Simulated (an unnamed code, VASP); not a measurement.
## Y in two plane-wave programs

Aim: how closely do two programs agree when they are given the same cell, functional and k mesh? The cell is taken from a series of runs on this material, whose earlier steps may have relaxed, scaled, displaced or heated it; both programs get it as it stands.

Main program and level: unnamed code; plane waves, with VASP 6.6.1 beside it; PBE.

**1. The starting structure**

The structure is hexagonal, space group P6_3/mmc (No. 194). Conventional cell: a = 3.651 Å, b = 3.651 Å, c = 5.747 Å, α = 90.00°, β = 90.00°, γ = 120.00°. Nearest to Y lie 12 Y at 3.56 to 3.65 Å.

Coordinates:

```cif
data_structure
_symmetry_space_group_name_H-M 'P 1'
_symmetry_Int_Tables_number 1
_cell_length_a 11.2413
_cell_length_b 11.2413
_cell_length_c 11.2413
_cell_angle_alpha 111.526
_cell_angle_beta 98.968
_cell_angle_gamma 118.502
_cell_volume 1061.85
loop_
_atom_site_label
_atom_site_type_symbol
_atom_site_fract_x
_atom_site_fract_y
_atom_site_fract_z
_atom_site_occupancy
Y1 Y 0.12500 0.45833 0.33333 1
Y2 Y 0.25000 0.20833 0.20833 1
Y3 Y 0.75000 0.70833 0.20833 1
Y4 Y 0.50000 0.20833 0.45833 1
Y5 Y 0.00000 0.70833 0.45833 1
Y6 Y 0.75000 0.20833 0.70833 1
Y7 Y 0.00000 0.20833 0.95833 1
Y8 Y 0.62500 0.95833 0.33333 1
Y9 Y 0.37500 0.45833 0.58333 1
Y10 Y 0.87500 0.95833 0.58333 1
Y11 Y 0.62500 0.45833 0.83333 1
Y12 Y 0.12500 0.95833 0.83333 1
Y13 Y 0.87500 0.45833 0.08333 1
Y14 Y 0.25000 0.70833 0.70833 1
Y15 Y 0.50000 0.70833 0.95833 1
Y16 Y 0.37500 0.95833 0.08333 1
Y17 Y 0.25000 0.79167 0.29167 1
Y18 Y 0.37500 0.54167 0.16667 1
Y19 Y 0.87500 0.04167 0.16667 1
Y20 Y 0.62500 0.54167 0.41667 1
Y21 Y 0.12500 0.04167 0.41667 1
Y22 Y 0.87500 0.54167 0.66667 1
Y23 Y 0.12500 0.54167 0.91667 1
Y24 Y 0.75000 0.29167 0.29167 1
Y25 Y 0.50000 0.79167 0.54167 1
Y26 Y 0.00000 0.29167 0.54167 1
Y27 Y 0.75000 0.79167 0.79167 1
Y28 Y 0.25000 0.29167 0.79167 1
Y29 Y 0.00000 0.79167 0.04167 1
Y30 Y 0.37500 0.04167 0.66667 1
Y31 Y 0.62500 0.04167 0.91667 1
Y32 Y 0.50000 0.29167 0.04167 1
```

**2. The unnamed code: single point, PBE**

Unnamed-code runs on PAW files that the input asks for by source.

A single point takes one fixed geometry, so differences don't come from the geometry; what else differs is listed under the comparison.

File input.yaml:

```yaml
crystal:
  lattice:
    - [-9.12875, 3.1622917619, 5.7474]
    - [9.12875, -3.1622917619, 5.7474]
    - [1.82575, 9.4868752857, -5.7474]
  atoms:
    - { symbol: "Y", position: [0.125, 0.4583333333, 0.3333333333] }
    - { symbol: "Y", position: [0.25, 0.2083333333, 0.2083333333] }
    - { symbol: "Y", position: [0.75, 0.7083333333, 0.2083333333] }
    - { symbol: "Y", position: [0.5, 0.2083333333, 0.4583333333] }
    - { symbol: "Y", position: [0.0, 0.7083333333, 0.4583333333] }
    - { symbol: "Y", position: [0.75, 0.2083333333, 0.7083333333] }
    - { symbol: "Y", position: [0.0, 0.2083333333, 0.9583333333] }
    - { symbol: "Y", position: [0.625, 0.9583333333, 0.3333333333] }
    - { symbol: "Y", position: [0.375, 0.4583333333, 0.5833333333] }
    - { symbol: "Y", position: [0.875, 0.9583333333, 0.5833333333] }
    - { symbol: "Y", position: [0.625, 0.4583333333, 0.8333333333] }
    - { symbol: "Y", position: [0.125, 0.9583333333, 0.8333333333] }
    - { symbol: "Y", position: [0.875, 0.4583333333, 0.0833333333] }
    - { symbol: "Y", position: [0.25, 0.7083333333, 0.7083333333] }
    - { symbol: "Y", position: [0.5, 0.7083333333, 0.9583333333] }
    - { symbol: "Y", position: [0.375, 0.9583333333, 0.0833333333] }
    - { symbol: "Y", position: [0.25, 0.7916666667, 0.2916666667] }
    - { symbol: "Y", position: [0.375, 0.5416666667, 0.1666666667] }
    - { symbol: "Y", position: [0.875, 0.0416666667, 0.1666666667] }
    - { symbol: "Y", position: [0.625, 0.5416666667, 0.4166666667] }
    - { symbol: "Y", position: [0.125, 0.0416666667, 0.4166666667] }
    - { symbol: "Y", position: [0.875, 0.5416666667, 0.6666666667] }
    - { symbol: "Y", position: [0.125, 0.5416666667, 0.9166666667] }
    - { symbol: "Y", position: [0.75, 0.2916666667, 0.2916666667] }
    - { symbol: "Y", position: [0.5, 0.7916666667, 0.5416666667] }
    - { symbol: "Y", position: [0.0, 0.2916666667, 0.5416666667] }
    - { symbol: "Y", position: [0.75, 0.7916666667, 0.7916666667] }
    - { symbol: "Y", position: [0.25, 0.2916666667, 0.7916666667] }
    - { symbol: "Y", position: [0.0, 0.7916666667, 0.0416666667] }
    - { symbol: "Y", position: [0.375, 0.0416666667, 0.6666666667] }
    - { symbol: "Y", position: [0.625, 0.0416666667, 0.9166666667] }
    - { symbol: "Y", position: [0.5, 0.2916666667, 0.0416666667] }
kpoints:
  mp_grid: { grid: [4, 4, 4] }
scf:
  occupations: { method: fermi_dirac, width: 0.08 }
  n_extra_bands: 20
hamiltonian:
  xc: pbe
  pseudopotentials: { kind: paw, source: dft }
output:
  forces: true
  core_levels:
    shells: { "Y": ["3p", "3d"] }
    counted_from: fermi_level
    add_spin: false
```

Launch:

```sh
> dft run input.yaml --threads 4 --pin off --max-ram 16384MiB --backend cpu --events-out ev --progress --plain --runs-dir out
```

Numbers of over 12 decimals in the logs are rounded to 6 here.

Output:

```text
scf.n_extra_bands = 20 over 176 filled bands (N_el = 352.0): the run solves 196 bands
Engine: dft, aarch64-unknown-linux-gnu
Pseudopotentials: kind: paw
Pseudopotential: Y, paw, valence charge 11, recommended cutoff 420 eV (normal), Y.paw
Functional definition: PBE
  parameter kappa = 0.804
  parameter beta = 0.066725
  exchange = pbe_x(kappa = kappa, mu = beta*pi^2/3)
  correlation = pbe_c(beta = beta)
Crystal: 32 atoms, lattice volume = 1061.854 Å³
Basis set: ecut = 420 eV, 20791 PW (Γ), exchange–correlation on 160×160×160 points (8 copies of the dense FFT grid, shifted against one another)
Bands: 196, of which v1, the nominal top of the filled ones, is band 176 counted from 1 (175 counted from 0)
Symmetry: 128 space group operations
Space group: P63/mmc (ITA 194), of the structure as read, at distance tolerance 1.0e-4 Å
k-points: 18 of 64
Non-local potential: Y, projectors of the file, l = 0: 2, l = 1: 2, l = 2: 2, l = 3: 1
PAW form: soft (Blöchl's): semilocal exchange-correlation on the pseudo side does not see the compensation charge
PAW one-centre angular grid: Y, 590 points (default); XC on 64 Gauss nodes
Initial density: superposition of atomic densities (chi_scale 0.1, normalization cell)
Initial wavefunctions: pseudopotential atomic-orbital guess
Functional: x = pbe(κ = 0.804, μ = 0.219515), c = pbe(β = 0.066725)
SCF iter   1: F=—  HF=-123176.744750 eV  |F-HF|=—  |Δ(HF+E_count)|=         —  Δρ=1.30e-2  dr2=2.91e0  ethr=3.10e-3  ⟨swp⟩=4.1  Hψ=15450  notcnv=0
preconditioner: auto → Kerker (q_TF=auto, 2.270 Å⁻¹)  [metal: Δε(μ)=0.020 eV  Ē_g=1.707 eV  σ=0.080 eV  W_gap=0.06  n_scr=208 (ndim 8)  ℏωp=11.2 eV  f_vac=0.000  D(μ)=62.37/eV (n_scr^D=612)]
SCF iter   2: F=—  HF=-123176.300621 eV  |F-HF|=—  |Δ(HF+E_count)|=   4.44e-1  Δρ=8.38e-3  dr2=1.19e0  ethr=8.26e-4  ⟨swp⟩=2.0  Hψ=4291  notcnv=0
SCF iter   3: F=—  HF=-123176.034540 eV  |F-HF|=—  |Δ(HF+E_count)|=   2.66e-1  Δρ=1.33e-3  dr2=1.84e-2  ethr=3.39e-4  ⟨swp⟩=2.4  Hψ=6466  notcnv=0
SCF iter   4: F=—  HF=-123176.033813 eV  |F-HF|=—  |Δ(HF+E_count)|=   7.27e-4  Δρ=1.91e-4  dr2=5.24e-4  ethr=5.22e-6  ⟨swp⟩=2.7  Hψ=6001  notcnv=0
SCF iter   5: F=—  HF=-123176.033473 eV  |F-HF|=—  |Δ(HF+E_count)|=   3.40e-4  Δρ=3.74e-5  dr2=1.28e-5  ethr=1.49e-7  ⟨swp⟩=2.2  Hψ=6415  notcnv=0
SCF iter   6: F=—  HF=-123176.038893 eV  |F-HF|=—  |Δ(HF+E_count)|=   5.42e-3  Δρ=5.58e-6  dr2=3.64e-7  ethr=3.64e-9  ⟨swp⟩=3.1  Hψ=5545  notcnv=0
SCF iter   7: F=-123176.038893 eV  HF=-123176.038893 eV  |F-HF|=3.52e-9  |Δ(HF+E_count)|=   9.19e-8  Δρ=1.01e-6  dr2=1.10e-8  ethr=2.84e-11  ⟨swp⟩=7.7  Hψ=13295  notcnv=0
SCF 1 converged in 7 iterations: F = -123176.038893 eV  dr2 = 1.10e-8
  greatest PAW one-centre occupation: 0.891 electrons in one spin orbital (limit 2), on the Y atom at site 31 (counted from 0), in its partial waves of l = 0
── core hole 1/2: 3p of Y 0 ──
── 3p of Y 0: 290.183 eV over the cell without the hole, in 9 iterations ──
── core hole 2/2: 3d of Y 0 ──
── 3d of Y 0: 154.893 eV over the cell without the hole, in 10 iterations ──
SCF converged after 7 iterations
Free energy (F): -123176.038893 eV
Harris-Foulkes:  -123176.038893 eV  (|F-HF|=3.52e-9)
Internal energy: -123174.729432 eV  (E = F + TS)
E sigma→0 (E₀):  -123175.384162 eV
Entropy (-TS):   -1.309461 eV (-40.921 meV/atom)
Fermi energy:    9.359711 eV
--- Per-component energies (eV) ---
  E_band       = -3895.320489
  E_kinetic    = 11171.882330
  E_local      = -26296.663316  (includes V_loc(G=0)·N_el)
  E_nonlocal   = 6638.361002
  E_hartree    = 5898.241627
  E_xc         = -8306.161343
  E_vxc        = -7479.114583  (∫ρ·V_xc dr)
  E_paw        = -87229.575729  (= ΣΔE_a, less E_core_relax)
  E_vpaw       = 273.723070  (= ΣTr[D̂ρ^β], less what the cores' own moments, if any, meet on the grid)
  E_core_relax = -0.000138  (the energy of the cores' relaxation)
  E_aug_tail   = -0.004021  (compensation charges beyond the density's cutoff)
  E_ewald      = -25050.809844
  E_smearing   = -1.309461  (= −TS)
  E_closure    = -0.000000  (closes the sum)
  Σ components = -123176.038893   (vs F -123176.038893, Δ=0.00e0)
--- Forces (eV/Å), atoms counted from 1 ---
  atom   1  Y     -0.00070450    -0.00040675    -0.00000000
  atom   2  Y     -0.00070450    -0.00040675    -0.00000000
  atom   3  Y     -0.00070450    -0.00040675    -0.00000000
  atom   4  Y     -0.00070450    -0.00040675    -0.00000000
  atom   5  Y     -0.00070450    -0.00040675    -0.00000000
  atom   6  Y     -0.00070450    -0.00040675    -0.00000000
  atom   7  Y     -0.00070450    -0.00040675    -0.00000000
  atom   8  Y     -0.00070450    -0.00040675    -0.00000000
  atom   9  Y     -0.00070450    -0.00040675    -0.00000000
  atom  10  Y     -0.00070450    -0.00040675    -0.00000000
  atom  11  Y     -0.00070450    -0.00040675    -0.00000000
  atom  12  Y     -0.00070450    -0.00040675     0.00000000
[...]
atom  32  Y      0.00070450     0.00040675     0.00000000
  max |Σ_I F_I| component: 2.82e-17 eV/Å
--- Band table (eV; the first three rows and the last of 18) ---
  k-point 0: bands = [... 172 lower, 9.3548, 9.3548, 9.4260, 9.4260, 9.4260, 9.4260, 9.4694, 9.4694, ... 16 higher]
  k-point 1: bands = [... 172 lower, 9.3558, 9.3558, 9.4450, 9.4450, 9.4792, 9.4859, 9.4859, 9.5449, ... 16 higher]
  k-point 2: bands = [... 172 lower, 9.5037, 9.5037, 9.5037, 9.5037, 9.5043, 9.5043, 9.5043, 9.5043, ... 16 higher]
  k-point 17: bands = [... 172 lower, 9.4504, 9.4504, 9.4839, 9.4839, 9.4839, 9.4839, 9.5412, 9.5412, ... 16 higher]
--- Core levels from the Fermi level (as output.core_levels.counted_from types it; a hole's nearest image at 11.2 Å) ---
  the holes have no spin, as output.core_levels.add_spin types it
  atom         alike  shell      binding/eV   shift/eV difference/eV images/eV   SCF
  Y 0             32     3p         290.183     +0.000       290.183         –     9
  Y 0             32     3d         154.893     +0.000       154.893         –    10
  the dataset of Y with a 3p hole: scattering error 0.003 eV; free atom: Dirac core, large and small components
  the two lines of Y's 3p: 3p1/2 +8.089 eV and 3p3/2 -4.045 eV off its levels, 1 : 2 in strength
  the dataset of Y with a 3d hole: scattering error 0.003 eV; free atom: Dirac core, large and small components
  the two lines of Y's 3d: 3d3/2 +1.226 eV and 3d5/2 -0.817 eV off its levels, 2 : 3 in strength
```

Wall time 13 min (4 threads of Arm Neoverse N1, shared host); peak memory 5.9 GiB.

Reading the cycles: dr2 is the Hartree energy of the density residual (eV), the measure of convergence; HF is the Harris–Foulkes estimate of the energy, which meets the free energy F at convergence.

**3. VASP: single point, PBE**

The same cell, functional, mesh and smearing now go to VASP, with its own data sets.

Lines of VASP's logs that name or quote its potential files are left out.

File INCAR:

```
SYSTEM = Y
PREC = Accurate
ENCUT = 400
EDIFF = 1E-06
NELM = 120
ISMEAR = -1
SIGMA = 0.08
LREAL = Auto
ALGO = Normal
GGA = PE
NBANDS = 204
LASPH = .TRUE.
LORBIT = 11
LWAVE = .FALSE.
LCHARG = .FALSE.
ISIF = 2
GGA_COMPAT = .FALSE.
KPAR = 4
```

File POSCAR:

```
Y
1.0
   -9.1287500000      3.1622917619      5.7474000000
    9.1287500000     -3.1622917619      5.7474000000
    1.8257500000      9.4868752857     -5.7474000000
Y
32
Direct
    0.1250000000      0.4583333333      0.3333333333
    0.2500000000      0.2083333333      0.2083333332
    0.7500000000      0.7083333333      0.2083333332
    0.5000000000      0.2083333333      0.4583333332
    1.0000000000      0.7083333333      0.4583333332
    0.7500000000      0.2083333333      0.7083333332
    1.0000000000      0.2083333333      0.9583333332
    0.6250000000      0.9583333333      0.3333333333
    0.3750000000      0.4583333333      0.5833333332
    0.8750000000      0.9583333333      0.5833333332
    0.6250000000      0.4583333333      0.8333333332
    0.1250000000      0.9583333333      0.8333333332
    0.8750000000      0.4583333333      0.0833333332
    0.2500000000      0.7083333333      0.7083333332
    0.5000000000      0.7083333333      0.9583333332
    0.3750000000      0.9583333333      0.0833333332
    0.2500000000      0.7916666667      0.2916666666
    0.3750000000      0.5416666667      0.1666666666
    0.8750000000      0.0416666667      0.1666666666
    0.6250000000      0.5416666667      0.4166666666
    0.1250000000      0.0416666667      0.4166666666
    0.8750000000      0.5416666667      0.6666666666
    0.1250000000      0.5416666667      0.9166666666
    0.7500000000      0.2916666667      0.2916666666
    0.5000000000      0.7916666667      0.5416666666
    1.0000000000      0.2916666667      0.5416666666
    0.7500000000      0.7916666667      0.7916666666
    0.2500000000      0.2916666667      0.7916666666
    1.0000000000      0.7916666667      0.0416666666
    0.3750000000      0.0416666667      0.6666666666
    0.6250000000      0.0416666667      0.9166666666
    0.5000000000      0.2916666667      0.0416666666
```

File KPOINTS:

```
Automatic mesh
0
Gamma
4 4 4
0 0 0
```

The projector-augmented-wave data sets are Y_sv (PBE family, release 64).

Launch:

```sh
> mpirun -np 4 vasp_std
```

Output:

```text
[banner, memory and clock lines left out]
running    4 mpi-ranks, on    1 nodes
[...]
LDA part: xc-table for (Slater+PW92), standard interpolation
 POSCAR, INCAR and KPOINTS ok, starting setup
[...]
entering main loop
       N       E                     dE             d eps       ncg     rms          rms(c)
DAV:   1     0.221891361849E+04    0.22189E+04   -0.14986E+05  7352   0.138E+03
DAV:   2     0.822655617215E+02   -0.21366E+04   -0.20742E+04  7416   0.397E+02
DAV:   3    -0.162269457167E+03   -0.24454E+03   -0.23403E+03 10960   0.760E+01
DAV:   4    -0.209013290358E+03   -0.46744E+02   -0.45497E+02 11664   0.278E+01
[...]
DAV:  15    -0.206478276664E+03    0.12512E-05   -0.55088E-07  4696   0.125E-03    0.382E-03
DAV:  16    -0.206478275582E+03    0.10819E-05   -0.30047E-07  4704   0.727E-04    0.200E-03
DAV:  17    -0.206478275573E+03    0.91895E-08   -0.17710E-07  4576   0.445E-04
   1 F= -.20647828E+03 E0= -.20582419E+03  d E =-.130817E+01
```

From OUTCAR (step 3):

```text
  Total       -1.7588841     -1.7289463     -5.5012267     -0.0259269      0.0000000      0.0000000
  in kB       -2.6538914     -2.6087199     -8.3005234     -0.0391197      0.0000000      0.0000000
  external PRESSURE =      -4.5210449 kB  Pullay stress =       0.0000000 kB

 POSITION                                       TOTAL-FORCE (eV/Angst)
 -----------------------------------------------------------------------------------
      3.65150      2.10819      1.43685        -0.000910     -0.000525      0.000000
     -0.00000      2.10819      1.43685        -0.000910     -0.000525      0.000000
     -0.00000      2.10819      7.18425        -0.000910     -0.000525      0.000000
     -1.82575      5.27049      1.43685        -0.000910     -0.000525      0.000000
      7.30300      2.10819      1.43685        -0.000910     -0.000525      0.000000
     -3.65150      8.43278      1.43685        -0.000910     -0.000525      0.000000
      3.65150      8.43278     -4.31055        -0.000910     -0.000525      0.000000
      3.65150      2.10819      7.18425        -0.000910     -0.000525      0.000000
      1.82575      5.27049      1.43685        -0.000910     -0.000525      0.000000
      1.82575      5.27049      7.18425        -0.000910     -0.000525      0.000000
     -0.00000      8.43278      1.43685        -0.000910     -0.000525      0.000000
      9.12875      5.27049      1.43685        -0.000910     -0.000525      0.000000
     -3.65150      2.10819      7.18425        -0.000910     -0.000525      0.000000
      5.47725      5.27049      1.43685        -0.000910     -0.000525      0.000000
[...]
-----------------------------------------------------------------------------------
    total drift:                                0.000002      0.000012     -0.000009

  FREE ENERGIE OF THE ION-ELECTRON SYSTEM (eV)
  ---------------------------------------------------
  free  energy   TOTEN  =      -206.4782755726 eV

  energy  without entropy=     -205.1701053908  energy(sigma->0) =     -205.82419048

[... 2 further parts left out ...]
[key lines of the parts left out:]
E-fermi :   2.9506
```

The run ends at a pressure of -0.45 GPa, with forces up to 0.0011 eV/Å.

**4. Comparison**

Known differences besides the potentials themselves: the cutoff is 420 eV in the unnamed code and 400 eV in VASP (PREC = Accurate, projectors in real space). Total energies have different zeros and are not compared.

The forces differ by 0.14 meV/Å r.m.s.; no other quantity is compared for this pair.

**5. Results**

```json
{
  "r.m.s. force difference (single point, PBE)": "0.14 meV/Å"
}
```

**Reading.** The r.m.s. force difference is 0.14 meV/Å (single point, PBE), within the 12 meV/Å picked in this series as the mark of a large difference. How closely two codes agree says nothing of how well the functional describes the real material.

[Lines on the potential files, build, host, timing and source positions are cut from VASP's logs without a mark.]

[Logs are printed without paths, hosts, clocks, repeated set-up lines and the standing remarks that a program may print on its own settings, such as how far it seeks lower states.]

[Hosts, paths, dates, database ids (printed as entryN), source tags and the programs' standing remarks are cut or masked in the printed files.]

[VASP runs that did not converge can be left out without a line of their own.]
